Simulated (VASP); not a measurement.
Write the native input for VASP 6.6.1 that does the following.

- Task: single point
- Functional: PBEsol
- Potentials or basis: VASP PAW PBE potentials, release 64 (Y_sv, H, C)
- Cutoff: 520 eV
- k mesh: 11 × 11 × 6
- Occupations: fermi-dirac, width 0.15 eV
- Spin: no spin polarisation
- Dipole correction: no
- Further INCAR settings: ALGO = Normal; EDIFF = 1e-06; NBANDS = 22

The structure of Y2H2C lies in POSCAR:

```
Y2H2C
1.0
    3.6190440000      0.0000000000      0.0000000000
   -1.8095220000      3.1341835800      0.0000000000
    0.0000000000      0.0000000000      5.9973000000
Y H C
2 2 1
Direct
    0.3333333333      0.6666666667      0.2265000000
    0.6666666667      0.3333333333      0.7735000000
    0.3333333333      0.6666666667      0.6070000000
    0.6666666667      0.3333333333      0.3930000000
    0.0000000000      0.0000000000      0.0000000000
```

These files were run (other wordings do the same):

INCAR

```
SYSTEM = Y2H2C
  PREC = Accurate
  ENCUT = 520
  EDIFF = 1E-6
  ISMEAR = -1
  SIGMA = 0.15
  LREAL = .FALSE.
  LASPH = .TRUE.
  NELM = 60
  ALGO = Normal
  ISIF = 2
  LWAVE = .FALSE.
  LCHARG = .FALSE.
  GGA = PS
  NBANDS = 22
```

KPOINTS

```
Automatic mesh
0
G
  11 11 6
  0 0 0
```

Potentials or basis: VASP PAW PBE potentials, release 64 (Y_sv, H, C).

Run with:

```console
$ cat potpaw_PBE.64/Y_sv/POTCAR potpaw_PBE.64/H/POTCAR potpaw_PBE.64/C/POTCAR > POTCAR
$ mpirun -np 1 vasp_std > vasp.out
```

It gave:

```
Pressure               : -0.7 GPa
Largest force          : 0.087 eV/Å
Band gap on the k mesh : none (metal or under the smearing width)
```

Caveat: the PAW data sets were made with another functional, which shifts forces and pressure a little.

Run time: 110 s on 1 thread of Intel(R) Xeon(R) Platinum 8259CL CPU @ 2.50GHz (Skylake/Cascade Lake), on a shared host, peak memory 0.28 GiB.
